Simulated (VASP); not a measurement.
# Hf3Ge (I4/mmm) in VASP: single point with PBE

Aim: the single point of Hf3Ge with PBE.

Everything below comes from runs of VASP 6.6.1. Logs are shortened: lines on timing, memory, paths and dates and some standing lists are left out, and cuts for length are marked.

### 1 The cell of the first run

It takes space group I4/mmm (No. 139, tetragonal). Conventional cell: a = 4.191 Å, b = 4.191 Å, c = 9.269 Å, α = 90.00°, β = 90.00°, γ = 90.00°. Within 3.9 Å of Hf (site symmetry -4m2) lie 8 Hf at 2.96 to 3.12 Å and 4 Ge at 3.12 Å. Hf (site symmetry 4/mmm) has 4 Ge at 2.96 Å and 8 Hf at 3.12 Å within 3.9 Å. Within 3.9 Å of Ge (site symmetry 4/mmm) lie 12 Hf at 2.96 to 3.12 Å.

The cell was generated, and may not be a known phase.

### 2 Single point, PBE

Contents of INCAR:

```
SYSTEM = Hf3Ge
ALGO = Normal ; EDIFF = 1E-6
ENCUT = 500 ; GGA = PE
GGA_COMPAT = .False. ; ISIF = 2
ISMEAR = 0 ; LASPH = .True.
LCHARG = .False. ; LREAL = .False.
LWAVE = .False. ; NBANDS = 30
NELM = 120 ; PREC = Accurate
SIGMA = 0.2
```

Contents of KPOINTS:

```
k-points
0
Gamma
  6 6 6
  0 0 0
```

Contents of POSCAR:

```
Hf3Ge
1.0
   -2.0953216974      2.0953216974      4.6343010410
    2.0953216974     -2.0953216974      4.6343010410
    2.0953216974      2.0953216974     -4.6343010410
Hf Ge
3 1
Direct
    0.7500000000      0.2500000000      0.5000000000
    0.2500000000      0.7500000000      0.5000000000
    0.5000000000      0.5000000000      0.0000000000
    0.0000000000      0.0000000000      0.0000000000
```

Potentials or basis: VASP PAW PBE potentials, release 64 (Hf_pv, Ge_d).

Command:

```console
$ cat potpaw_PBE.64/Hf_pv/POTCAR potpaw_PBE.64/Ge_d/POTCAR > POTCAR
$ mpirun -np 1 vasp_std > vasp.out
```

OUTCAR:

```text
SYSTEM = Hf3Ge
   EDIFF = 1E-6
   ENCUT = 500
   GGA = PE
   ISIF = 2
   ISMEAR = 0
   LASPH = .True.
   LREAL = .False.
   NELM = 120
   PREC = Accurate

 ion  position               nearest neighbor table
   1  0.750  0.250  0.500-   2 2.96   2 2.96   2 2.96   2 2.96   4 3.12   3 3.12   4 3.12   4 3.12
                             3 3.12   3 3.12   4 3.12   3 3.12
   2  0.250  0.750  0.500-   1 2.96   1 2.96   1 2.96   1 2.96   4 3.12   3 3.12   4 3.12   3 3.12
                             4 3.12   4 3.12   3 3.12   3 3.12
   3  0.500  0.500  0.000-   4 2.96   4 2.96   4 2.96   4 2.96   2 3.12   1 3.12   2 3.12   1 3.12
                             2 3.12   2 3.12   1 3.12   1 3.12
   4  0.000  0.000  0.000-   3 2.96   3 2.96   3 2.96   3 2.96   2 3.12   1 3.12   2 3.12   2 3.12
                             1 3.12   1 3.12   2 3.12   1 3.12

  LATTYP: Found a body centered tetragonal cell.
 ALAT       =     4.1906433948
 C/A-ratio  =     2.2117372462

  Lattice vectors:

 A1 = (  -2.0953216974,   2.0953216974,   4.6343010410)
 A2 = (   2.0953216974,  -2.0953216974,   4.6343010410)
 A3 = (   2.0953216974,   2.0953216974,  -4.6343010410)

Analysis of symmetry for initial positions (statically):
=====================================================================
 Subroutine PRICEL returns:
 Original cell was already a primitive cell.

 Routine SETGRP: Setting up the symmetry group for a
 body centered tetragonal supercell.

 Subroutine GETGRP returns: Found 16 space group operations
 (whereof 16 operations were pure point group operations)
 out of a pool of 16 trial point group operations.

The static configuration has the point symmetry D_4h.

Analysis of symmetry for dynamics (positions and initial velocities):
=====================================================================
 Subroutine PRICEL returns:
 Original cell was already a primitive cell.

 Routine SETGRP: Setting up the symmetry group for a
 body centered tetragonal supercell.

 Subroutine GETGRP returns: Found 16 space group operations
 (whereof 16 operations were pure point group operations)
 out of a pool of 16 trial point group operations.

The dynamic configuration has the point symmetry D_4h.

 Subroutine INISYM returns: Found 16 space group operations
 (whereof 16 operations are pure point group operations),
 and found     1 'primitive' translations

----------------------------------------------------------------------------------------
[... 96 lines left out ...]
   NELM   =    120;   NELMIN=  2; NELMDL= -5     # of ELM steps
   EDIFF  = 0.1E-05   stopping-criterion for ELM
   LREAL  =      F    real-space projection
   EDIFFG = 0.1E-04   stopping-criterion for IOM
   NSW    =      0    number of steps for IOM
   IBRION =     -1    ionic relax: 0-MD 1-quasi-New 2-CG
   NFREE  =      0    steps in history (QN), initial steepest desc. (CG)
   ISIF   =      2    stress and relaxation
   ISYM   =      2    0-nonsym 1-usesym 2-fastsym
   POTIM  = 0.5000    time-step for ionic-motion
   TEBEG  =    0.0;   TEEND  =   0.0 temperature during run
   PSTRESS=    0.0 pullay stress
   NELECT =      44.0000    total number of electrons
   NUPDOWN=      -1.0000    fix difference up-down
   EMIN   =  10.00;   EMAX   =-10.00  energy-range for DOS
   EFERMI =   0.00;   METHOD = LEGACY
   ISMEAR =     0;   SIGMA  =   0.20  broadening in eV -4-tet -1-fermi 0-gaus
   EFERMI_NEDOS =   21; number of points for ismear=-14 and -15
   IALGO  =     38    algorithm
   IMIX   =      4    mixing-type and parameters
     AMIX     =   0.40;   BMIX     =  1.00
     AMIX_MAG =   1.60;   BMIX_MAG =  1.00
  volume/ion in A,a.u.               =      20.35       137.30
  Fermi-wavevector in a.u.,A,eV,Ry     =   1.333656  2.520244 24.199845  1.778638
  Thomas-Fermi vector in A             =   2.462498
   LORBIT       =      0    0 simple, 1 ext, 2 COOP (PROOUT), +10 PAW based schemes
   GGA     = PE    functional components
   LHFCALC =     F    Hartree Fock is set to
   AEXX    =    0.0000 exact exchange contribution
   IVDW    =     0    specifies the selected vdW correction
   LEPSILON=     F    determine dielectric tensor
   LRPA    =     F    only Hartree local field effects (RPA)
 non-spin polarized calculation
 Gauss-broadening in eV      SIGMA  =   0.20
  energy-cutoff  :      500.00
  volume of cell :       81.39
 maximum number of plane-waves:      2088
   NGX = 21   NGY = 21   NGZ = 21

 number of electron      43.9999996 magnetization

 Free energy of the ion-electron system (eV)
  ---------------------------------------------------
  ext. energy  EPLUGINS =         0.00000000
  ---------------------------------------------------
  free energy    TOTEN  =       -35.32001452 eV

  energy without entropy =      -35.26404461  energy(sigma->0) =      -35.29202956

 E-fermi :   5.7266     XC(G=0): -11.5397

 val. band max:        5.7160303522   @ k =  -0.3333   0.3333   0.3333
 cond. band min:       5.7360053798   @ k =  -0.1667   0.5000   0.1667
 fundamental gap:      0.0199750276
 Fermi energy:         5.7265869195

 k-point     1 :       0.0000    0.0000    0.0000
  band No.  band energies     occupation
      1     -25.1653      2.00000
      2     -25.0522      2.00000
      3     -25.0522      2.00000
      4     -24.9906      2.00000
      5     -24.9906      2.00000
      6     -24.7199      2.00000
[... 781 lines left out ...]
     29       9.8255      0.00000
     30      10.0240      0.00000

 [... further k-points ...]

------------------------ aborting loop because EDIFF is reached ----------------------------------------

  FORCE on cell =-STRESS in cart. coord.  units (eV):
  Direction    XX          YY          ZZ          XY          YZ          ZX
  --------------------------------------------------------------------------------------
  -------------------------------------------------------------------------------------
  Total       -0.1916640     -0.1916640     -0.1689403      0.0000000      0.0000000      0.0000000
  in kB       -3.7731632     -3.7731632     -3.3258157      0.0000000      0.0000000      0.0000000
  external PRESSURE =      -3.6240474 kB  Pullay stress =       0.0000000 kB

 VOLUME and BASIS-vectors are now :
 -----------------------------------------------------------------------------
  energy-cutoff  :      500.00
  volume of cell :       81.39
      direct lattice vectors                 reciprocal lattice vectors
    -2.095321697  2.095321697  4.634301041     0.000000000  0.238626842  0.107891135
     2.095321697 -2.095321697  4.634301041     0.238626842  0.000000000  0.107891135
     2.095321697  2.095321697 -4.634301041     0.238626842  0.238626842  0.000000000

 POSITION                                       TOTAL-FORCE (eV/Angst)
 -----------------------------------------------------------------------------------
      0.00000      2.09532      2.31715        -0.000000     -0.000000      0.000000
      2.09532      0.00000      2.31715        -0.000000      0.000000      0.000000
      0.00000      0.00000      4.63430         0.000000      0.000000     -0.000000
      0.00000      0.00000      0.00000         0.000000      0.000000     -0.000000
 -----------------------------------------------------------------------------------
    total drift:                               -0.000000     -0.000000      0.000000

  FREE ENERGIE OF THE ION-ELECTRON SYSTEM (eV)
  ---------------------------------------------------
  free  energy   TOTEN  =       -35.3200145164 eV

  energy  without entropy=      -35.2640446056  energy(sigma->0) =      -35.29202956
```

OSZICAR:

```text
N       E                     dE             d eps       ncg     rms          rms(c)
DAV:   1     0.288542679918E+03    0.28854E+03   -0.22640E+04  2224   0.245E+03
DAV:   2    -0.246858473078E+01   -0.29101E+03   -0.27954E+03  1986   0.630E+02
DAV:   3    -0.350925977402E+02   -0.32624E+02   -0.31517E+02  2172   0.110E+02
DAV:   4    -0.365617386618E+02   -0.14691E+01   -0.14477E+01  2302   0.242E+01
DAV:   5    -0.365949371165E+02   -0.33198E-01   -0.33144E-01  2192   0.389E+00    0.773E+01
DAV:   6    -0.355882874459E+02    0.10066E+01   -0.14544E+00  2156   0.600E+00    0.463E+01
DAV:   7    -0.353509099182E+02    0.23738E+00   -0.15686E+00  2136   0.715E+00    0.331E+00
DAV:   8    -0.353239221218E+02    0.26988E-01   -0.13641E-01  2222   0.215E+00    0.169E+00
DAV:   9    -0.353205041998E+02    0.34179E-02   -0.38871E-02  2068   0.103E+00    0.604E-01
DAV:  10    -0.353199916401E+02    0.51256E-03   -0.37048E-03  2186   0.380E-01    0.137E-01
DAV:  11    -0.353200195297E+02   -0.27890E-04   -0.26222E-04  2264   0.743E-02    0.694E-02
DAV:  12    -0.353200197310E+02   -0.20134E-06   -0.88412E-05  2458   0.704E-02    0.631E-02
DAV:  13    -0.353200148059E+02    0.49250E-05   -0.12599E-05  2264   0.194E-02    0.130E-02
DAV:  14    -0.353200145164E+02    0.28956E-06   -0.18775E-06  1706   0.947E-03
   1 F= -.35320015E+02 E0= -.35292030E+02  d E =-.559699E-01
```

stdout:

```text
POSCAR found type information on POSCAR HfGe
 POSCAR found :  2 types and       4 ions
 scaLAPACK will be used
 LDA part: xc-table for (Slater+PW92), standard interpolation
 POSCAR, INCAR and KPOINTS ok, starting setup
 FFT: planning ... GRIDC
 FFT: planning ... GRID_SOFT
 FFT: planning ... GRID
 WAVECAR not read
 entering main loop
```

It took 1.9 min on 1 thread of Intel Xeon 8481C, shared host; peak memory 0.26 GiB.

Results:

```yaml
Free_energy: -35.3200 eV
Pressure: -0.4 GPa
Band_gap_on_the_k_mesh: zero (bands 22 and 23 overlap by 0.93 eV)
```

Caveat: spin-orbit coupling is left out, which moves the levels of the heavy elements.
